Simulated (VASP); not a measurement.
# BIr (P-6m2) in VASP: notebook

Runs on BIr. Level: r2SCAN. Tasks: single point.

All numbers are computed with VASP 6.6.1; they aren't measurements. Logs are shortened: lines on timing, memory, paths and dates and some standing lists are left out, and cuts for length are marked.

## (1) The cell of the first run

The structure is hexagonal, space group P-6m2 (No. 187). The conventional cell has a = 2.947 Å, b = 2.947 Å, c = 2.880 Å, α = 90.00°, β = 90.00°, γ = 120.00°. B (site symmetry -6m2) has 6 Ir at 2.23 Å and 8 B at 2.88 to 2.95 Å within 3.0 Å. Ir (site symmetry -6m2) has 6 B at 2.23 Å and 8 Ir at 2.88 to 2.95 Å within 3.0 Å.

## (2) Single point, r2SCAN

Input file POSCAR:

```
BIr
1.0
    2.9469792488      0.0000000000      0.0000000000
   -1.4734896244      2.5521588939      0.0000000000
    0.0000000000      0.0000000000      2.8802933395
B Ir
1 1
Direct
    0.3333333333      0.6666666667      0.5000000000
    0.0000000000      0.0000000000      0.0000000000
```

Input file INCAR.step1:

```
SYSTEM = BIr
  PREC = Accurate
  ENCUT = 550
  ISMEAR = 0
  SIGMA = 0.15
  LREAL = .FALSE.
  LASPH = .TRUE.
  NELM = 120
  NBANDS = 17
  GGA = PE
  ALGO = Normal
  EDIFF = 1E-5
  LWAVE = .TRUE.
  LCHARG = .FALSE.
  GGA_COMPAT = .FALSE.
```

Input file INCAR.step2:

```
SYSTEM = BIr
  PREC = Accurate
  ENCUT = 550
  EDIFF = 1E-6
  ISMEAR = 0
  SIGMA = 0.15
  LREAL = .FALSE.
  LASPH = .TRUE.
  NELM = 120
  ALGO = Normal
  ISIF = 2
  LWAVE = .FALSE.
  LCHARG = .FALSE.
  METAGGA = R2SCAN
  LMIXTAU = .TRUE.
  NBANDS = 17
  ISTART = 1
  GGA_COMPAT = .FALSE.
```

Input file KPOINTS:

```
regular mesh
0
G
  21 21 20
  0 0 0
```

Potentials or basis: VASP PAW PBE potentials, release 64 (B, Ir_sv_GW).

Launch:

```sh
$ cat potpaw_PBE.64/B/POTCAR potpaw_PBE.64/Ir_sv_GW/POTCAR > POTCAR
$ cp INCAR.step1 INCAR
$ mpirun -np 1 vasp_std > vasp.out
$ cp INCAR.step2 INCAR
$ mpirun -np 1 vasp_std > vasp.out
```

OUTCAR:

```text
SYSTEM = BIr
   PREC = Accurate
   ENCUT = 550
   EDIFF = 1E-6
   ISMEAR = 0
   LREAL = .FALSE.
   LASPH = .TRUE.
   NELM = 120
   ISIF = 2
   METAGGA = R2SCAN
   ISTART = 1

 ion  position               nearest neighbor table
   1  0.333  0.667  0.500-   2 2.23   2 2.23   2 2.23   2 2.23   2 2.23   2 2.23
   2  0.000  0.000  0.000-   1 2.23   1 2.23   1 2.23   1 2.23   1 2.23   1 2.23

  LATTYP: Found a hexagonal cell.
 ALAT       =     2.9469792488
 C/A-ratio  =     0.9773714357

  Lattice vectors:

 A1 = (   2.9469792488,   0.0000000000,   0.0000000000)
 A2 = (  -1.4734896244,   2.5521588939,   0.0000000000)
 A3 = (   0.0000000000,   0.0000000000,   2.8802933395)

Analysis of symmetry for initial positions (statically):
=====================================================================
 Subroutine PRICEL returns:
 Original cell was already a primitive cell.

 Routine SETGRP: Setting up the symmetry group for a
 hexagonal supercell.

 Subroutine GETGRP returns: Found 12 space group operations
 (whereof 12 operations were pure point group operations)
 out of a pool of 24 trial point group operations.

The static configuration has the point symmetry D_3h.

Analysis of symmetry for dynamics (positions and initial velocities):
=====================================================================
 Subroutine PRICEL returns:
 Original cell was already a primitive cell.

 Routine SETGRP: Setting up the symmetry group for a
 hexagonal supercell.

 Subroutine GETGRP returns: Found 12 space group operations
 (whereof 12 operations were pure point group operations)
 out of a pool of 24 trial point group operations.

The dynamic configuration has the point symmetry D_3h.

 Subroutine INISYM returns: Found 12 space group operations
 (whereof 12 operations are pure point group operations),
 and found     1 'primitive' translations

----------------------------------------------------------------------------------------

                                     Primitive cell

  volume of cell :      21.6631

  direct lattice vectors                    reciprocal lattice vectors
     2.946979249  0.000000000  0.000000000     0.339330520  0.195912567  0.000000000
    -1.473489624  2.552158894  0.000000000     0.000000000  0.391825134  0.000000000
     0.000000000  0.000000000  2.880293340     0.000000000  0.000000000  0.347186860

  length of vectors
     2.946979249  2.946979249  2.880293340     0.391825134  0.391825134  0.347186860

  position of ions in fractional coordinates (direct lattice)
[... 74 lines left out ...]
   LNONCOLLINEAR =      F non collinear calculations
   LSORBIT =      F    spin-orbit coupling
   LASPH  =      T    aspherical Exc in radial PAW
   ENCUT  =  550.0 eV  40.42 Ry    6.36 a.u.   5.64  5.64  5.51*2*pi/ulx,y,z
   NELM   =    120;   NELMIN=  2; NELMDL=  0     # of ELM steps
   EDIFF  = 0.1E-05   stopping-criterion for ELM
   LREAL  =      F    real-space projection
   EDIFFG = 0.1E-04   stopping-criterion for IOM
   NSW    =      0    number of steps for IOM
   IBRION =     -1    ionic relax: 0-MD 1-quasi-New 2-CG
   NFREE  =      0    steps in history (QN), initial steepest desc. (CG)
   ISIF   =      2    stress and relaxation
   ISYM   =      2    0-nonsym 1-usesym 2-fastsym
   POTIM  = 0.5000    time-step for ionic-motion
   TEBEG  =    0.0;   TEEND  =   0.0 temperature during run
   PSTRESS=    0.0 pullay stress
   NELECT =      20.0000    total number of electrons
   NUPDOWN=      -1.0000    fix difference up-down
   EMIN   =  10.00;   EMAX   =-10.00  energy-range for DOS
   EFERMI =   0.00;   METHOD = LEGACY
   ISMEAR =     0;   SIGMA  =   0.15  broadening in eV -4-tet -1-fermi 0-gaus
   EFERMI_NEDOS =   21; number of points for ismear=-14 and -15
   IALGO  =     38    algorithm
   IMIX   =      4    mixing-type and parameters
     AMIX     =   0.40;   BMIX     =  1.00
     AMIX_MAG =   1.60;   BMIX_MAG =  1.00
  volume/ion in A,a.u.               =      10.83        73.10
  Fermi-wavevector in a.u.,A,eV,Ry     =   1.594083  3.012381 34.573783  2.541101
  Thomas-Fermi vector in A             =   2.692213
   LORBIT       =      0    0 simple, 1 ext, 2 COOP (PROOUT), +10 PAW based schemes
   METAGGA = R2SCAN    functional components
   LHFCALC =     F    Hartree Fock is set to
   AEXX    =    0.0000 exact exchange contribution
   IVDW    =     0    specifies the selected vdW correction
   LEPSILON=     F    determine dielectric tensor
   LRPA    =     F    only Hartree local field effects (RPA)
 non-spin polarized calculation
 Gauss-broadening in eV      SIGMA  =   0.15
  energy-cutoff  :      550.00
  volume of cell :       21.66
 maximum number of plane-waves:       648
 NGX is ok and might be reduce to    24
   NGX = 11   NGY = 11   NGZ = 11

 number of electron      20.0000000 magnetization

 Free energy of the ion-electron system (eV)
  ---------------------------------------------------
  ext. energy  EPLUGINS =         0.00000000
  ---------------------------------------------------
  free energy    TOTEN  =       -60.51952253 eV

  energy without entropy =      -60.50836813  energy(sigma->0) =      -60.51394533

 E-fermi :  11.0824     XC(G=0): -14.6956

 val. band max:       11.0783162599   @ k =   0.4762  -0.0000   0.4500
 cond. band min:      11.0880237726   @ k =   0.3333   0.1905   0.4000
 fundamental gap:      0.0097075127
 Fermi energy:        11.0824452967

 k-point     1 :       0.0000    0.0000    0.0000
  band No.  band energies     occupation
      1     -84.2656      2.00000
      2     -40.6264      2.00000
      3     -40.3145      2.00000
      4     -40.3145      2.00000
      5      -3.1631      2.00000
      6       4.3168      2.00000
[... 457 lines left out ...]
      4     -40.3574      2.00000
      5      -1.6161      2.00000
      6       4.2253      2.00000
[... 9 lines left out ...]
     16      27.3139      0.00000
     17      28.6710      0.00000

 [... further k-points ...]
[... 5 lines left out ...]
  --------------------------------------------------------------------------------------
  -------------------------------------------------------------------------------------
  Total        0.2729105      0.2729105     -3.4991746      0.0000000      0.0000000      0.0000000
  in kB       20.1840998     20.1840998   -258.7942862      0.0000000      0.0000000      0.0000000
  external PRESSURE =     -72.8086955 kB  Pullay stress =       0.0000000 kB

 VOLUME and BASIS-vectors are now :
 -----------------------------------------------------------------------------
  energy-cutoff  :      550.00
  volume of cell :       21.66
      direct lattice vectors                 reciprocal lattice vectors
     2.946979249  0.000000000  0.000000000     0.339330520  0.195912567  0.000000000
    -1.473489624  2.552158894  0.000000000     0.000000000  0.391825134  0.000000000
     0.000000000  0.000000000  2.880293340     0.000000000  0.000000000  0.347186860

 POSITION                                       TOTAL-FORCE (eV/Angst)
 -----------------------------------------------------------------------------------
     -0.00000      1.70144      1.44015         0.000000      0.000000      0.000000
      0.00000      0.00000      0.00000        -0.000000     -0.000000      0.000000
 -----------------------------------------------------------------------------------
    total drift:                               -0.000000      0.000000      0.000000

  FREE ENERGIE OF THE ION-ELECTRON SYSTEM (eV)
  ---------------------------------------------------
  free  energy   TOTEN  =       -60.5195225303 eV

  energy  without entropy=      -60.5083681300  energy(sigma->0) =      -60.51394533
```

OUTCAR.step1:

```text
SYSTEM = BIr
   PREC = Accurate
   ENCUT = 550
   ISMEAR = 0
   LREAL = .FALSE.
   LASPH = .TRUE.
[... 703 lines left out ...]
     -0.00000      1.70144      1.44015         0.000000     -0.000000      0.000000
      0.00000      0.00000      0.00000        -0.000000      0.000000      0.000000
 -----------------------------------------------------------------------------------
    total drift:                                0.000000     -0.000000      0.000000

  FREE ENERGIE OF THE ION-ELECTRON SYSTEM (eV)
  ---------------------------------------------------
  free  energy   TOTEN  =       -16.3687715001 eV

  energy  without entropy=      -16.3565901587  energy(sigma->0) =      -16.36268083
```

OSZICAR.step1:

```text
N       E                     dE             d eps       ncg     rms          rms(c)
DAV:   1     0.125202039145E+03    0.12520E+03   -0.13593E+04 18360   0.127E+03
DAV:   2    -0.174440456346E+02   -0.14265E+03   -0.13964E+03 23029   0.367E+02
DAV:   3    -0.199398172065E+02   -0.24958E+01   -0.24767E+01 19806   0.452E+01
DAV:   4    -0.199458970341E+02   -0.60798E-02   -0.60778E-02 23482   0.251E+00
DAV:   5    -0.199459083875E+02   -0.11353E-04   -0.11352E-04 20085   0.110E-01    0.626E+01
DAV:   6    -0.166933681818E+02    0.32525E+01   -0.15742E+01 19673   0.289E+01    0.334E+01
DAV:   7    -0.164001964739E+02    0.29317E+00   -0.19895E+00 18882   0.116E+01    0.252E+01
DAV:   8    -0.163755180536E+02    0.24678E-01   -0.74695E-02 19480   0.274E+00    0.588E+00
DAV:   9    -0.163687593537E+02    0.67587E-02   -0.22861E-02 19805   0.122E+00    0.225E-01
DAV:  10    -0.163687646974E+02   -0.53437E-05   -0.68873E-04 20099   0.232E-01    0.291E-01
DAV:  11    -0.163687715001E+02   -0.68027E-05   -0.10977E-05 16702   0.314E-02
   1 F= -.16368772E+02 E0= -.16362681E+02  d E =-.121813E-01
```

Wall time 4.8 min (1 thread of Intel Xeon Platinum 8488C (Sapphire Rapids), shared host); peak memory 0.33 GiB.

Results:

- Free energy: -60.5195 eV
- Pressure: -7.3 GPa
- Band gap on the k mesh: zero (bands 10 and 11 overlap by 1.01 eV)

Stress tensor (GPa, compression positive):
```
  2.02   0.00   0.00
  0.00   2.02   0.00
  0.00   0.00 -25.88
```

Caveat: the cell stands under tension; the PAW data sets were made with another functional, which shifts forces and pressure a little; spin-orbit coupling is left out, which moves the levels of the heavy elements.

## (3) Single point, r2SCAN

Input file POSCAR:

```
BIr
1.0
    2.8627333063      0.0000000000      0.0000000000
   -1.4313666531      2.4791997675      0.0000000000
    0.0000000000      0.0000000000      3.0523131945
B Ir
1 1
Direct
    0.3333333333      0.6666666667      0.5000000000
    0.0000000000      0.0000000000      0.0000000000
```

Input file INCAR.step1:

```
PREC = Accurate
ENCUT = 550
ISMEAR = 0
SIGMA = 0.15
LREAL = False
LASPH = True
NELM = 120
NBANDS = 17
GGA = PE
ALGO = Normal
EDIFF = 1E-5
LWAVE = True
LCHARG = False
GGA_COMPAT = False
```

Input file INCAR.step2:

```
PREC = Accurate
ENCUT = 550
EDIFF = 1E-6
ISMEAR = 0
SIGMA = 0.15
LREAL = False
LASPH = True
NELM = 120
ALGO = Normal
ISIF = 2
LWAVE = False
LCHARG = False
METAGGA = R2SCAN
LMIXTAU = True
NBANDS = 17
ISTART = 1
GGA_COMPAT = False
```

Input file KPOINTS:

```
Automatic mesh
0
Gamma
  21 21 20
```

Potentials or basis: VASP PAW PBE potentials, release 64 (B, Ir_sv_GW).

Launch:

```sh
$ cat potpaw_PBE.64/B/POTCAR potpaw_PBE.64/Ir_sv_GW/POTCAR > POTCAR
$ cp INCAR.step1 INCAR
$ mpirun -np 1 vasp_std > vasp.out
$ cp INCAR.step2 INCAR
$ mpirun -np 1 vasp_std > vasp.out
```

OUTCAR:

```text
PREC = Accurate
   ENCUT = 550
   EDIFF = 1E-6
   ISMEAR = 0
   LREAL = False
   LASPH = True
   NELM = 120
   ISIF = 2
   METAGGA = R2SCAN
   ISTART = 1

 ion  position               nearest neighbor table
   1  0.333  0.667  0.500-   2 2.25   2 2.25   2 2.25   2 2.25   2 2.25   2 2.25
   2  0.000  0.000  0.000-   1 2.25   1 2.25   1 2.25   1 2.25   1 2.25   1 2.25

  LATTYP: Found a hexagonal cell.
 ALAT       =     2.8627333063
 C/A-ratio  =     1.0662233844

  Lattice vectors:

 A1 = (   2.8627333063,   0.0000000000,   0.0000000000)
 A2 = (  -1.4313666531,   2.4791997675,   0.0000000000)
 A3 = (   0.0000000000,   0.0000000000,   3.0523131945)

Analysis of symmetry for initial positions (statically):
=====================================================================
 Subroutine PRICEL returns:
 Original cell was already a primitive cell.

 Routine SETGRP: Setting up the symmetry group for a
 hexagonal supercell.

 Subroutine GETGRP returns: Found 12 space group operations
 (whereof 12 operations were pure point group operations)
 out of a pool of 24 trial point group operations.

The static configuration has the point symmetry D_3h.

Analysis of symmetry for dynamics (positions and initial velocities):
=====================================================================
 Subroutine PRICEL returns:
 Original cell was already a primitive cell.

 Routine SETGRP: Setting up the symmetry group for a
 hexagonal supercell.

 Subroutine GETGRP returns: Found 12 space group operations
 (whereof 12 operations were pure point group operations)
 out of a pool of 24 trial point group operations.

The dynamic configuration has the point symmetry D_3h.

 Subroutine INISYM returns: Found 12 space group operations
 (whereof 12 operations are pure point group operations),
[... 105 lines left out ...]
   TEBEG  =    0.0;   TEEND  =   0.0 temperature during run
   PSTRESS=    0.0 pullay stress
   NELECT =      20.0000    total number of electrons
   NUPDOWN=      -1.0000    fix difference up-down
   EMIN   =  10.00;   EMAX   =-10.00  energy-range for DOS
   EFERMI =   0.00;   METHOD = LEGACY
   ISMEAR =     0;   SIGMA  =   0.15  broadening in eV -4-tet -1-fermi 0-gaus
   EFERMI_NEDOS =   21; number of points for ismear=-14 and -15
   IALGO  =     38    algorithm
   IMIX   =      4    mixing-type and parameters
     AMIX     =   0.40;   BMIX     =  1.00
     AMIX_MAG =   1.60;   BMIX_MAG =  1.00
  volume/ion in A,a.u.               =      10.83        73.10
  Fermi-wavevector in a.u.,A,eV,Ry     =   1.594083  3.012381 34.573783  2.541101
  Thomas-Fermi vector in A             =   2.692213
   LORBIT       =      0    0 simple, 1 ext, 2 COOP (PROOUT), +10 PAW based schemes
   METAGGA = R2SCAN    functional components
   LHFCALC =     F    Hartree Fock is set to
   AEXX    =    0.0000 exact exchange contribution
   IVDW    =     0    specifies the selected vdW correction
   LEPSILON=     F    determine dielectric tensor
   LRPA    =     F    only Hartree local field effects (RPA)
 non-spin polarized calculation
 Gauss-broadening in eV      SIGMA  =   0.15
  energy-cutoff  :      550.00
  volume of cell :       21.66
 maximum number of plane-waves:       660
 NGX is ok and might be reduce to    24
   NGX = 11   NGY = 11   NGZ = 11

 number of electron      20.0000000 magnetization

 Free energy of the ion-electron system (eV)
  ---------------------------------------------------
  ext. energy  EPLUGINS =         0.00000000
  ---------------------------------------------------
  free energy    TOTEN  =       -60.39925322 eV

  energy without entropy =      -60.39013716  energy(sigma->0) =      -60.39469519

 E-fermi :  10.9627     XC(G=0): -14.7245

 val. band max:       10.9594216772   @ k =   0.3333   0.0952   0.4500
 cond. band min:      10.9659594382   @ k =   0.3333   0.1429   0.2500
 fundamental gap:      0.0065377610
 Fermi energy:        10.9627460979

 k-point     1 :       0.0000    0.0000    0.0000
  band No.  band energies     occupation
      1     -84.2111      2.00000
      2     -40.5265      2.00000
      3     -40.2610      2.00000
      4     -40.2610      2.00000
      5      -3.1273      2.00000
      6       4.3117      2.00000
[... 457 lines left out ...]
      4     -40.3174      2.00000
      5      -1.4728      2.00000
      6       4.5452      2.00000
[... 9 lines left out ...]
     16      27.5051      0.00000
     17      27.7691      0.00000

 [... further k-points ...]
[... 5 lines left out ...]
  --------------------------------------------------------------------------------------
  -------------------------------------------------------------------------------------
  Total       -0.6394919     -0.6394919     -2.3075499     -0.0000000      0.0000000      0.0000000
  in kB      -47.2959671    -47.2959671   -170.6633155     -0.0000000      0.0000000      0.0000000
  external PRESSURE =     -88.4184166 kB  Pullay stress =       0.0000000 kB

 VOLUME and BASIS-vectors are now :
 -----------------------------------------------------------------------------
  energy-cutoff  :      550.00
  volume of cell :       21.66
      direct lattice vectors                 reciprocal lattice vectors
     2.862733306  0.000000000  0.000000000     0.349316507  0.201677980  0.000000000
    -1.431366653  2.479199767  0.000000000     0.000000000  0.403355959  0.000000000
     0.000000000  0.000000000  3.052313194     0.000000000  0.000000000  0.327620377

 POSITION                                       TOTAL-FORCE (eV/Angst)
 -----------------------------------------------------------------------------------
     -0.00000      1.65280      1.52616        -0.000000      0.000000      0.000000
      0.00000      0.00000      0.00000         0.000000      0.000000      0.000000
 -----------------------------------------------------------------------------------
    total drift:                               -0.000000      0.000000      0.000000

  FREE ENERGIE OF THE ION-ELECTRON SYSTEM (eV)
  ---------------------------------------------------
  free  energy   TOTEN  =       -60.3992532246 eV

  energy  without entropy=      -60.3901371630  energy(sigma->0) =      -60.39469519
```

OUTCAR.step1:

```text
PREC = Accurate
   ENCUT = 550
   ISMEAR = 0
   LREAL = False
   LASPH = True
[... 703 lines left out ...]
     -0.00000      1.65280      1.52616        -0.000000     -0.000000      0.000000
      0.00000      0.00000      0.00000         0.000000      0.000000      0.000000
 -----------------------------------------------------------------------------------
    total drift:                               -0.000000      0.000000      0.000000

  FREE ENERGIE OF THE ION-ELECTRON SYSTEM (eV)
  ---------------------------------------------------
  free  energy   TOTEN  =       -16.2675787801 eV

  energy  without entropy=      -16.2577754317  energy(sigma->0) =      -16.26267711
```

Wall time 3.3 min (1 thread of Intel Xeon 6975P-C (Granite Rapids), shared host); peak memory 0.34 GiB.

What came out:

```
Free energy            : -60.3993 eV
Pressure               : -8.8 GPa
Band gap on the k mesh : zero (bands 10 and 11 overlap by 2.08 eV)
```

Caveat: the cell stands under tension; the PAW data sets were made with another functional, which shifts forces and pressure a little; spin-orbit coupling is left out, which moves the levels of the heavy elements.

(Continued in part 2 of 2.)
